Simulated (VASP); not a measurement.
# LaBr2 in VASP: single point with PBEsol+U

Aim: the single point of LaBr2 with PBEsol+U.

Everything below comes from runs of VASP 6.6.1. Logs are shortened: lines on timing, memory, paths and dates and some standing lists are left out, and cuts for length are marked.

### 1 The cell of the first run

The cell holds a slab with vacuum, 3 atoms: a = 4.027 Å, b = 4.027 Å, c = 18.911 Å, α = 90.00°, β = 90.00°, γ = 120.00°.

### 2 Single point, PBEsol+U, non-collinear spin, typed start, spin-orbit coupling

INCAR reads:

```
  ALGO = Normal
  EDIFF = 1E-6
  ENCUT = 520
  GGA = PS
  GGA_COMPAT = F
  ISIF = 2
  ISMEAR = -1
  LASPH = T
  LCHARG = T
  LDAU = T
  LDAUJ = 0 0
  LDAUL = -1 3
  LDAUPRINT = 1
  LDAUTYPE = 2
  LDAUU = 0 6
  LMAXMIX = 6
  LORBIT = 11
  LORBMOM = T
  LREAL = F
  LSORBIT = T
  LVHAR = T
  LWAVE = F
  MAGMOM = 0 0 0.3 0 0 0.3 0 0 0
  NBANDS = 38
  NELM = 150
  PREC = Accurate
  SIGMA = 0.02
```

KPOINTS reads:

```
k-points
0
Gamma
  6 6 1
```

POSCAR reads:

```
LaBr2
1.0
    4.0271979492      0.0000000000      0.0000000000
   -2.0135989746      3.4876557301      0.0000000000
    0.0000000000      0.0000000000     18.9114600000
Br La
2 1
Direct
    0.3333333333      0.6666666667      0.6021842218
    0.3333333333      0.6666666667      0.3978157782
    0.0000000000      0.0000000000      0.5000000000
```

Potentials or basis: VASP PAW PBE potentials, release 64 (Br, La).

The run is started by

```bash
$ cat potpaw_PBE.64/Br/POTCAR potpaw_PBE.64/La/POTCAR > POTCAR
$ mpirun -np 1 vasp_ncl > vasp.out
```

OUTCAR:

```text
EDIFF = 1E-6
   ENCUT = 520
   GGA = PS
   ISIF = 2
   ISMEAR = -1
   LASPH = T
   LORBIT = 11
   LREAL = F
   LSORBIT = T
   NELM = 150
   PREC = Accurate

 ion  position               nearest neighbor table
   1  0.333  0.667  0.602-   3 3.02   3 3.02   3 3.02
   2  0.333  0.667  0.398-   3 3.02   3 3.02   3 3.02
   3  0.000  0.000  0.500-   1 3.02   2 3.02   1 3.02   2 3.02   1 3.02   2 3.02

  LATTYP: Found a hexagonal cell.
 ALAT       =     4.0271979492
 C/A-ratio  =     4.6959350493

  Lattice vectors:

 A1 = (   4.0271979492,   0.0000000000,   0.0000000000)
 A2 = (  -2.0135989746,   3.4876557301,   0.0000000000)
 A3 = (   0.0000000000,   0.0000000000,  18.9114600000)

Analysis of symmetry for initial positions (statically):
=====================================================================
 Subroutine PRICEL returns:
 Original cell was already a primitive cell.

 Routine SETGRP: Setting up the symmetry group for a
 hexagonal supercell.

 Subroutine GETGRP returns: Found 12 space group operations
 (whereof 12 operations were pure point group operations)
 out of a pool of 24 trial point group operations.

The static configuration has the point symmetry D_3h.

Analysis of symmetry for dynamics (positions and initial velocities):
=====================================================================
 Subroutine PRICEL returns:
 Original cell was already a primitive cell.

 Routine SETGRP: Setting up the symmetry group for a
 hexagonal supercell.

 Subroutine GETGRP returns: Found 12 space group operations
 (whereof 12 operations were pure point group operations)
 out of a pool of 24 trial point group operations.

The dynamic configuration has the point symmetry D_3h.

Analysis of structural, dynamic, and magnetic symmetry:
=====================================================================
 Subroutine PRICEL returns:
 Original cell was already a primitive cell.

 Routine SETGRP: Setting up the symmetry group for a
 hexagonal supercell.

 Subroutine GETGRP returns: Found  6 space group operations
 (whereof  6 operations were pure point group operations)
 out of a pool of 24 trial point group operations.

The overall configuration has the point symmetry C_3h.

 Subroutine INISYM returns: Found  6 space group operations
 (whereof  6 operations are pure point group operations),
 and found     1 'primitive' translations

----------------------------------------------------------------------------------------

                                     Primitive cell

  volume of cell :     265.6205

  direct lattice vectors                    reciprocal lattice vectors
     4.027197949  0.000000000  0.000000000     0.248311608  0.143362774  0.000000000
    -2.013598975  3.487655730  0.000000000     0.000000000  0.286725548  0.000000000
     0.000000000  0.000000000 18.911460000     0.000000000  0.000000000  0.052877990

  length of vectors
     4.027197949  4.027197949 18.911460000     0.286725548  0.286725548  0.052877990

  position of ions in fractional coordinates (direct lattice)
     0.333333333  0.666666667  0.602184222
     0.333333333  0.666666667  0.397815778
     0.000000000  0.000000000  0.500000000

  ion indices of the primitive-cell ions
   primitive index   ion index
                 1           1
                 2           2
                 3           3

----------------------------------------------------------------------------------------

 KPOINTS: k-points

[... 159 lines left out ...]

 number of electron      25.0000002 magnetization       0.0000000     -0.0000000      0.9992603

 Free energy of the ion-electron system (eV)
  ---------------------------------------------------
  ext. energy  EPLUGINS =         0.00000000
  ---------------------------------------------------
  free energy    TOTEN  =       -14.44231238 eV

  energy without entropy =      -14.44230509  energy(sigma->0) =      -14.44230874

 E-fermi :  -0.6132     XC(G=0):  -3.6459

 val. band max:       -0.7634835930   @ k =   0.3333   0.3333   0.0000
 cond. band min:      -0.4389578672   @ k =   0.5000   0.0000   0.0000
 fundamental gap:      0.3245257258
 Fermi energy:        -0.6132356078

 k-point     1 :       0.0000    0.0000    0.0000
  band No.  band energies     occupation
      1     -34.5787      1.00000
      2     -34.3835      1.00000
      3     -19.8404      1.00000
      4     -19.8225      1.00000
      5     -18.1240      1.00000
      6     -18.0396      1.00000
[... 549 lines left out ...]
     36       2.9384      0.00000
     37       3.0072      0.00000
 [bands above 37 left out]

------------------------ aborting loop because EDIFF is reached ----------------------------------------

  FORCE on cell =-STRESS in cart. coord.  units (eV):
  Direction    XX          YY          ZZ          XY          YZ          ZX
  --------------------------------------------------------------------------------------
  -------------------------------------------------------------------------------------
  Total        0.5425538      0.5425538      0.2095560     -0.0000001      0.0000000      0.0000000
  in kB        3.2725913      3.2725913      1.2640056     -0.0000006      0.0000000      0.0000000
  external PRESSURE =       2.6030627 kB  Pullay stress =       0.0000000 kB

 VOLUME and BASIS-vectors are now :
 -----------------------------------------------------------------------------
  energy-cutoff  :      520.00
  volume of cell :      265.62
      direct lattice vectors                 reciprocal lattice vectors
     4.027197949  0.000000000  0.000000000     0.248311608  0.143362774  0.000000000
    -2.013598975  3.487655730  0.000000000     0.000000000  0.286725548  0.000000000
     0.000000000  0.000000000 18.911460000     0.000000000  0.000000000  0.052877990

 POSITION                                       TOTAL-FORCE (eV/Angst)
 -----------------------------------------------------------------------------------
     -0.00000      2.32510     11.38818         0.000000     -0.000000      0.055874
     -0.00000      2.32510      7.52328         0.000000      0.000000     -0.055874
      0.00000      0.00000      9.45573        -0.000000     -0.000000      0.000000
 -----------------------------------------------------------------------------------
    total drift:                                0.000000     -0.000000      0.000000

  FREE ENERGIE OF THE ION-ELECTRON SYSTEM (eV)
  ---------------------------------------------------
  free  energy   TOTEN  =       -14.4423123843 eV

  energy  without entropy=      -14.4423050906  energy(sigma->0) =      -14.44230874

 orbital moment (x)

 # of ion     p       d       f       tot
 ------------------------------------------------
  1        -0.000   0.000   0.000  -0.000
  2        -0.000  -0.000   0.000  -0.000
  3        -0.000   0.000   0.000   0.000
 ------------------------------------------------
           -0.000   0.000   0.000  -0.000

 orbital moment (y)

 # of ion     p       d       f       tot
 ------------------------------------------------
  1        -0.000  -0.000   0.000  -0.000
  2         0.000   0.000   0.000   0.000
  3        -0.000   0.000   0.000   0.000
 ------------------------------------------------
            0.000  -0.000   0.000   0.000

 orbital moment (z)

 # of ion     p       d       f       tot
 ------------------------------------------------
  1         0.001   0.000   0.000   0.001
  2         0.001   0.000   0.000   0.001
  3         0.000  -0.015  -0.001  -0.016
 ------------------------------------------------
            0.002  -0.014  -0.001  -0.014

 Spin-Orbit-Coupling matrix elements

 Ion:    1  E_soc:     -0.0546704
 l=   1
     0.0000000    -0.0091084    -0.0091279
    -0.0091084     0.0000000    -0.0091084
    -0.0091279    -0.0091084     0.0000000
 l=   2
     0.0000000     0.0000007     0.0000000     0.0000007     0.0000000
     0.0000007     0.0000000     0.0000018     0.0000029     0.0000007
     0.0000000     0.0000018     0.0000000     0.0000018     0.0000000
     0.0000007     0.0000029     0.0000018     0.0000000     0.0000007
     0.0000000     0.0000007     0.0000000     0.0000007     0.0000000
 l=   3
     0.0000000     0.0000000     0.0000000     0.0000000     0.0000000     0.0000000     0.0000000
     0.0000000     0.0000000     0.0000000     0.0000000     0.0000000     0.0000000     0.0000000
     0.0000000     0.0000000     0.0000000     0.0000000     0.0000000     0.0000000     0.0000000
     0.0000000     0.0000000     0.0000000     0.0000000     0.0000000     0.0000000     0.0000000
[... 29 lines left out ...]
 l=   2
     0.0000000    -0.0002686     0.0000000    -0.0002686    -0.0013109
    -0.0002686     0.0000000    -0.0008520    -0.0002406    -0.0002686
     0.0000000    -0.0008520     0.0000000    -0.0008520     0.0000000
    -0.0002686    -0.0002406    -0.0008520     0.0000000    -0.0002686
    -0.0013109    -0.0002686     0.0000000    -0.0002686     0.0000000
 l=   3
     0.0000000    -0.0000094     0.0000000     0.0000000     0.0000000    -0.0000094    -0.0000191
    -0.0000094     0.0000000    -0.0000091     0.0000000    -0.0000091    -0.0000189    -0.0000045
     0.0000000    -0.0000091     0.0000000    -0.0000170    -0.0000064    -0.0000091     0.0000000
     0.0000000     0.0000000    -0.0000170     0.0000000    -0.0000170     0.0000000     0.0000000
     0.0000000    -0.0000091    -0.0000064    -0.0000170     0.0000000    -0.0000091     0.0000000
    -0.0000094    -0.0000189    -0.0000091     0.0000000    -0.0000091     0.0000000    -0.0000045
    -0.0000191    -0.0000045     0.0000000     0.0000000     0.0000000    -0.0000045     0.0000000

 total charge

# of ion       s       p       d       f       tot
--------------------------------------------------
    1        1.602   3.251   0.016   0.000   4.869
    2        1.602   3.251   0.016   0.000   4.869
    3        2.022   5.643   0.761   0.062   8.489
--------------------------------------------------
tot          5.226  12.145   0.794   0.062  18.228

 magnetization (x)

# of ion       s       p       d       f       tot
--------------------------------------------------
    1        0.000  -0.000   0.000   0.000  -0.000
    2       -0.000   0.000  -0.000   0.000   0.000
    3        0.000  -0.000   0.000  -0.000  -0.000
--------------------------------------------------
tot          0.000  -0.000  -0.000  -0.000  -0.000

 magnetization (y)

# of ion       s       p       d       f       tot
--------------------------------------------------
    1        0.000  -0.000  -0.000   0.000  -0.000
    2        0.000   0.000   0.000   0.000   0.000
    3        0.000   0.000   0.000   0.000   0.000
--------------------------------------------------
tot          0.000   0.000   0.000   0.000   0.000

 magnetization (z)

# of ion       s       p       d       f       tot
--------------------------------------------------
    1       -0.000   0.001   0.007   0.000   0.008
    2       -0.000   0.001   0.007   0.000   0.008
    3        0.007   0.013   0.357   0.012   0.388
--------------------------------------------------
tot          0.006   0.015   0.371   0.012   0.404
```

Wall time 19 min (1 thread of Intel Xeon Platinum 8259CL at 2.50GHz (Skylake/Cascade Lake), shared host); peak memory 0.99 GiB.

Results:

```yaml
Free_energy: -14.4423 eV
Largest_force: 0.056 eV/Å
Net_moment: 1.00 μB per cell
Valence_electrons_inside_the_program's_atomic_spheres: Br 4.87; La 8.49
```

Forces on the atoms (eV/Å):
```
Br   0.000  0.000  0.056
Br   0.000  0.000 -0.056
La   0.000  0.000  0.000
```

Moments on the atoms (μB; x, y, z):
```
Br  0.00 0.00 0.01
Br  0.00 0.00 0.01
La  0.00 0.00 0.39
```

Caveat: the PAW data sets were made with another functional, which shifts forces and pressure a little. The state reached can hang on the start; a lower one may exist.
